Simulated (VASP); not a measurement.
# ZrPOs (P-62m) in VASP: single point with PBEsol

Aim: the single point of ZrPOs with PBEsol.

Program: VASP 6.6.1. These are calculated values, not measurements. Logs are shortened: lines on timing, memory, paths and dates and some standing lists are left out, and cuts for length are marked.

### Step 1. The cell of the first run

It takes space group P-62m (No. 189, hexagonal). Conventional cell: a = 6.397 Å, b = 6.397 Å, c = 3.828 Å, α = 90.00°, β = 90.00°, γ = 120.00°. Zr (site symmetry m2m) has 5 P at 2.66 to 2.71 Å and 6 Os at 2.89 to 3.01 Å and 4 Zr at 3.33 Å within 3.5 Å. P (site symmetry -6) has 3 Os at 2.46 Å and 6 Zr at 2.71 Å within 3.2 Å. Within 3.3 Å of P (site symmetry -62m) lie 6 Os at 2.48 Å and 3 Zr at 2.66 Å. Os (site symmetry m2m) has 4 P at 2.46 to 2.48 Å and 2 Os at 2.72 Å and 6 Zr at 2.89 to 3.01 Å within 3.2 Å.

### Step 2. Single point, PBEsol

The input, INCAR:

```
SYSTEM = ZrPOs
PREC = Accurate
ENCUT = 520
EDIFF = 1E-6
ISMEAR = 0
SIGMA = 0.1
LREAL = .False.
LASPH = .True.
NELM = 60
ALGO = Normal
ISIF = 2
LWAVE = .False.
LCHARG = .False.
GGA = PS
NBANDS = 48
```

The input, KPOINTS:

```
regular mesh
0
Gamma
  6 6 10
  0 0 0
```

The input, POSCAR:

```
ZrPOs
1.0
    6.3970320118      0.0000000000      0.0000000000
   -3.1985160059      5.5399922310      0.0000000000
    0.0000000000      0.0000000000      3.8277576381
Zr P Os
3 3 3
Direct
    0.0000000000      0.4164806832      0.5000000000
    0.5835193168      0.5835193168      0.5000000000
    0.4164806832      0.0000000000      0.5000000000
    0.3333333333      0.6666666667      0.0000000000
    0.6666666667      0.3333333333      0.0000000000
    0.0000000000      0.0000000000      0.5000000000
    0.0000000000      0.7541934357      0.0000000000
    0.2458065643      0.2458065643      0.0000000000
    0.7541934357      0.0000000000      0.0000000000
```

Potentials or basis: VASP PAW PBE potentials, release 64 (Zr_sv, P, Os).

On the command line:

```console
cat potpaw_PBE.64/Zr_sv/POTCAR potpaw_PBE.64/P/POTCAR potpaw_PBE.64/Os/POTCAR > POTCAR
mpirun -np 1 vasp_std > vasp.out
```

OUTCAR:

```text
SYSTEM = ZrPOs
   PREC = Accurate
   ENCUT = 520
   EDIFF = 1E-6
   ISMEAR = 0
   LREAL = .False.
   LASPH = .True.
   NELM = 60
   ISIF = 2
   GGA = PS

 ion  position               nearest neighbor table
   1  0.000  0.416  0.500-   6 2.66   5 2.71   5 2.71   4 2.71   4 2.71   7 2.89   7 2.89   9 3.01
                             9 3.01   8 3.01   8 3.01   3 3.33   3 3.33   2 3.33   2 3.33
   2  0.584  0.584  0.500-   6 2.66   5 2.71   5 2.71   4 2.71   4 2.71   8 2.89   8 2.89   9 3.01
                             9 3.01   7 3.01   7 3.01   3 3.33   3 3.33   1 3.33   1 3.33
   3  0.416  0.000  0.500-   6 2.66   4 2.71   4 2.71   5 2.71   5 2.71   9 2.89   9 2.89   7 3.01
                             7 3.01   8 3.01   8 3.01   2 3.33   1 3.33   1 3.33   2 3.33
   4  0.333  0.667  0.000-   7 2.46   9 2.46   8 2.46   3 2.71   3 2.71   1 2.71   1 2.71   2 2.71
                             2 2.71
   5  0.667  0.333  0.000-   9 2.46   7 2.46   8 2.46   1 2.71   1 2.71   3 2.71   3 2.71   2 2.71
                             2 2.71
   6  0.000  0.000  0.500-   7 2.48   8 2.48   7 2.48   8 2.48   9 2.48   9 2.48   1 2.66   2 2.66
                             3 2.66
   7  0.000  0.754  0.000-   4 2.46   5 2.46   6 2.48   6 2.48   8 2.72   9 2.72   1 2.89   1 2.89
                             3 3.01   3 3.01   2 3.01   2 3.01
   8  0.246  0.246  0.000-   4 2.46   5 2.46   6 2.48   6 2.48   7 2.72   9 2.72   2 2.89   2 2.89
                             3 3.01   3 3.01   1 3.01   1 3.01
   9  0.754  0.000  0.000-   5 2.46   4 2.46   6 2.48   6 2.48   8 2.72   7 2.72   3 2.89   3 2.89
                             1 3.01   2 3.01   1 3.01   2 3.01

  LATTYP: Found a hexagonal cell.
 ALAT       =     6.3970320118
 C/A-ratio  =     0.5983646214

  Lattice vectors:

 A1 = (   6.3970320118,   0.0000000000,   0.0000000000)
 A2 = (  -3.1985160059,   5.5399922310,   0.0000000000)
 A3 = (   0.0000000000,   0.0000000000,   3.8277576381)

Analysis of symmetry for initial positions (statically):
=====================================================================
 Subroutine PRICEL returns:
 Original cell was already a primitive cell.

 Routine SETGRP: Setting up the symmetry group for a
 hexagonal supercell.

 Subroutine GETGRP returns: Found 12 space group operations
 (whereof 12 operations were pure point group operations)
 out of a pool of 24 trial point group operations.

The static configuration has the point symmetry D_3h.

Analysis of symmetry for dynamics (positions and initial velocities):
=====================================================================
 Subroutine PRICEL returns:
 Original cell was already a primitive cell.

 Routine SETGRP: Setting up the symmetry group for a
 hexagonal supercell.

 Subroutine GETGRP returns: Found 12 space group operations
 (whereof 12 operations were pure point group operations)
 out of a pool of 24 trial point group operations.

The dynamic configuration has the point symmetry D_3h.

 Subroutine INISYM returns: Found 12 space group operations
 (whereof 12 operations are pure point group operations),
 and found     1 'primitive' translations

----------------------------------------------------------------------------------------

                                     Primitive cell

  volume of cell :     135.6538

  direct lattice vectors                    reciprocal lattice vectors
     6.397032012  0.000000000  0.000000000     0.156322494  0.090252834  0.000000000
    -3.198516006  5.539992231  0.000000000     0.000000000  0.180505668  0.000000000
     0.000000000  0.000000000  3.827757638     0.000000000  0.000000000  0.261249560

  length of vectors
     6.397032012  6.397032012  3.827757638     0.180505668  0.180505668  0.261249560

  position of ions in fractional coordinates (direct lattice)
     1.000000000  0.416480683  0.500000000
     0.583519317  0.583519317  0.500000000
     0.416480683  0.000000000  0.500000000
     0.333333333  0.666666667  0.000000000
     0.666666667  0.333333333  0.000000000
     0.000000000  0.000000000  0.500000000
     1.000000000  0.754193436  0.000000000
     0.245806564  0.245806564  0.000000000
     0.754193436  0.000000000  0.000000000

  ion indices of the primitive-cell ions
   primitive index   ion index
                 1           1
                 2           2
                 3           3
                 4           4
                 5           5
                 6           6
                 7           7
                 8           8
                 9           9

----------------------------------------------------------------------------------------

 KPOINTS: regular mesh

Automatic generation of k-mesh.
 Grid dimensions read from file:
 generate k-points for:    6    6   10

 Generating k-lattice:

  Cartesian coordinates                     Fractional coordinates (reciprocal lattice)
     0.026053749  0.015042139  0.000000000     0.166666667 -0.000000000  0.000000000
     0.000000000  0.030084278  0.000000000     0.000000000  0.166666667  0.000000000
     0.000000000  0.000000000  0.026124956     0.000000000  0.000000000  0.100000000

  Length of vectors
     0.030084278  0.030084278  0.026124956

  Shift w.r.t. Gamma in fractional coordinates (k-lattice)
     0.000000000  0.000000000  0.000000000

 Subroutine IBZKPT returns following result:
 ===========================================

 Found     42 irreducible k-points:

 Following reciprocal coordinates:
            Coordinates               Weight
  0.000000  0.000000  0.000000      1.000000
  0.166667  0.000000  0.000000      6.000000
  0.333333  0.000000  0.000000      6.000000
  0.500000  0.000000  0.000000      3.000000
  0.166667  0.166667  0.000000      6.000000
  0.333333  0.166667  0.000000     12.000000
[... 16 lines left out ...]
  0.166667  0.000000  0.300000     12.000000
  0.333333  0.000000  0.300000     12.000000
 [... further k-points ...]
   k-points           NKPTS =     42   k-points in BZ     NKDIM =     42   number of bands    NBANDS=     48
   number of dos      NEDOS =    301   number of ions     NIONS =      9
   total plane-waves  NPLWV =  64512
   dimension x,y,z NGX =    48 NGY =   48 NGZ =   28
   dimension x,y,z NGXF=    96 NGYF=   96 NGZF=   56
   ions per type =               3   3   3
   NGX,Y,Z   is equivalent  to a cutoff of  12.47, 12.47, 12.16 a.u.
   NGXF,Y,Z  is equivalent  to a cutoff of  24.95, 24.95, 24.32 a.u.
 SYSTEM =  ZrPOs
   PREC   = accura    normal or accurate (medium, high low for compatibility)
   ISTART =      0    job   : 0-new  1-cont  2-samecut
   ICHARG =      2    charge: 1-file 2-atom 10-const
   ISPIN  =      1    spin polarized calculation?
   LNONCOLLINEAR =      F non collinear calculations
   LSORBIT =      F    spin-orbit coupling
   LASPH  =      T    aspherical Exc in radial PAW
   ENCUT  =  520.0 eV  38.22 Ry    6.18 a.u.  11.89 11.89  7.12*2*pi/ulx,y,z
   NELM   =     60;   NELMIN=  2; NELMDL= -5     # of ELM steps
   EDIFF  = 0.1E-05   stopping-criterion for ELM
   LREAL  =      F    real-space projection
   EDIFFG = 0.1E-04   stopping-criterion for IOM
   NSW    =      0    number of steps for IOM
   IBRION =     -1    ionic relax: 0-MD 1-quasi-New 2-CG
   NFREE  =      0    steps in history (QN), initial steepest desc. (CG)
   ISIF   =      2    stress and relaxation
   ISYM   =      2    0-nonsym 1-usesym 2-fastsym
   POTIM  = 0.5000    time-step for ionic-motion
   TEBEG  =    0.0;   TEEND  =   0.0 temperature during run
   PSTRESS=    0.0 pullay stress
   NELECT =      75.0000    total number of electrons
   NUPDOWN=      -1.0000    fix difference up-down
   EMIN   =  10.00;   EMAX   =-10.00  energy-range for DOS
   EFERMI =   0.00;   METHOD = LEGACY
   ISMEAR =     0;   SIGMA  =   0.10  broadening in eV -4-tet -1-fermi 0-gaus
   EFERMI_NEDOS =   21; number of points for ismear=-14 and -15
   IALGO  =     38    algorithm
   IMIX   =      4    mixing-type and parameters
     AMIX     =   0.40;   BMIX     =  1.00
     AMIX_MAG =   1.60;   BMIX_MAG =  1.00
  volume/ion in A,a.u.               =      15.07       101.72
  Fermi-wavevector in a.u.,A,eV,Ry     =   1.343645  2.539121 24.563713  1.805382
  Thomas-Fermi vector in A             =   2.471702
   LORBIT       =      0    0 simple, 1 ext, 2 COOP (PROOUT), +10 PAW based schemes
   GGA     = PS    functional components
   LHFCALC =     F    Hartree Fock is set to
   AEXX    =    0.0000 exact exchange contribution
   IVDW    =     0    specifies the selected vdW correction
   LEPSILON=     F    determine dielectric tensor
   LRPA    =     F    only Hartree local field effects (RPA)
 non-spin polarized calculation
 Gauss-broadening in eV      SIGMA  =   0.10
  energy-cutoff  :      520.00
  volume of cell :      135.65
 maximum number of plane-waves:      3678
 NGX is ok and might be reduce to    48
   NGX = 23   NGY = 23   NGZ = 15

 number of electron      75.0000004 magnetization

 Free energy of the ion-electron system (eV)
  ---------------------------------------------------
  ext. energy  EPLUGINS =         0.00000000
  ---------------------------------------------------
  free energy    TOTEN  =       -90.38719182 eV

  energy without entropy =      -90.35406450  energy(sigma->0) =      -90.37062816

 E-fermi :  10.9601     XC(G=0): -12.7881

 val. band max:       10.9556893438   @ k =   0.3333   0.1667   0.0000
 cond. band min:      10.9660551887   @ k =   0.5000   0.0000   0.3000
 fundamental gap:      0.0103658448
 Fermi energy:        10.9600969964

 k-point     1 :       0.0000    0.0000    0.0000
  band No.  band energies     occupation
      1     -37.8246      2.00000
      2     -37.7747      2.00000
      3     -37.7747      2.00000
      4     -16.2694      2.00000
      5     -16.0691      2.00000
      6     -16.0691      2.00000
[... 40 lines left out ...]
     47      13.8148      0.00000
     48      13.9274      0.00000

 k-point     2 :       0.1667    0.0000    0.0000
  band No.  band energies     occupation
      1     -37.8216      2.00000
      2     -37.7776      2.00000
      3     -37.7748      2.00000
      4     -16.2545      2.00000
      5     -16.0716      2.00000
      6     -16.0420      2.00000
[... 1114 lines left out ...]
 k-point    24 :       0.3333    0.0000    0.3000
  band No.  band energies     occupation
      1     -37.8093      2.00000
      2     -37.7817      2.00000
      3     -37.7716      2.00000
      4     -16.1936      2.00000
      5     -16.0887      2.00000
      6     -16.0499      2.00000
[... 40 lines left out ...]
     47      14.1259      0.00000
     48      14.6162      0.00000

 [... further k-points ...]
[... 5 lines left out ...]
  --------------------------------------------------------------------------------------
  -------------------------------------------------------------------------------------
  Total        0.5240529      0.5240529      0.5041675      0.0000000     -0.0000000      0.0000000
  in kB        6.1894718      6.1894718      5.9546100      0.0000000     -0.0000000      0.0000000
  external PRESSURE =       6.1111846 kB  Pullay stress =       0.0000000 kB

 VOLUME and BASIS-vectors are now :
 -----------------------------------------------------------------------------
  energy-cutoff  :      520.00
  volume of cell :      135.65
      direct lattice vectors                 reciprocal lattice vectors
     6.397032012  0.000000000  0.000000000     0.156322494  0.090252834  0.000000000
    -3.198516006  5.539992231  0.000000000     0.000000000  0.180505668  0.000000000
     0.000000000  0.000000000  3.827757638     0.000000000  0.000000000  0.261249560

 POSITION                                       TOTAL-FORCE (eV/Angst)
 -----------------------------------------------------------------------------------
     -1.33212      2.30730      1.91388        -0.001110      0.001922     -0.000000
      1.86640      3.23269      1.91388        -0.001110     -0.001922      0.000000
      2.66424      0.00000      1.91388         0.002219      0.000000     -0.000000
     -0.00000      3.69333      0.00000        -0.000000      0.000000      0.000000
      3.19852      1.84666      0.00000         0.000000     -0.000000      0.000000
      0.00000      0.00000      1.91388        -0.000000      0.000000      0.000000
     -2.41230      4.17823      0.00000         0.019403     -0.033608      0.000000
      0.78622      1.36177      0.00000         0.019403      0.033608      0.000000
      4.82460      0.00000      0.00000        -0.038807     -0.000000      0.000000
 -----------------------------------------------------------------------------------
    total drift:                               -0.000000     -0.000000      0.000000

  FREE ENERGIE OF THE ION-ELECTRON SYSTEM (eV)
  ---------------------------------------------------
  free  energy   TOTEN  =       -90.3871918220 eV

  energy  without entropy=      -90.3540645028  energy(sigma->0) =      -90.37062816
```

It took 6.7 min on 1 thread of AMD EPYC 7R43 (Zen 3), shared host; peak memory 0.35 GiB.

What came out:

| Property | Result |
| --- | --- |
| Free energy | -90.3872 eV |
| Pressure | 0.6 GPa |
| Largest force | 0.039 eV/Å |
| Band gap on the k mesh | zero (an odd number of electrons rules out a gap without spin polarisation) |

Forces in eV/Å, atoms in the order of the input:
```
Zr  -0.001  0.002  0.000
Zr  -0.001 -0.002  0.000
Zr   0.002  0.000  0.000
P    0.000  0.000  0.000
P    0.000  0.000  0.000
P    0.000  0.000  0.000
Os   0.019 -0.034  0.000
Os   0.019  0.034  0.000
Os  -0.039  0.000  0.000
```

Caveat: the PAW data sets were made with another functional, which shifts forces and pressure a little; spin-orbit coupling is left out, which moves the levels of the heavy elements.
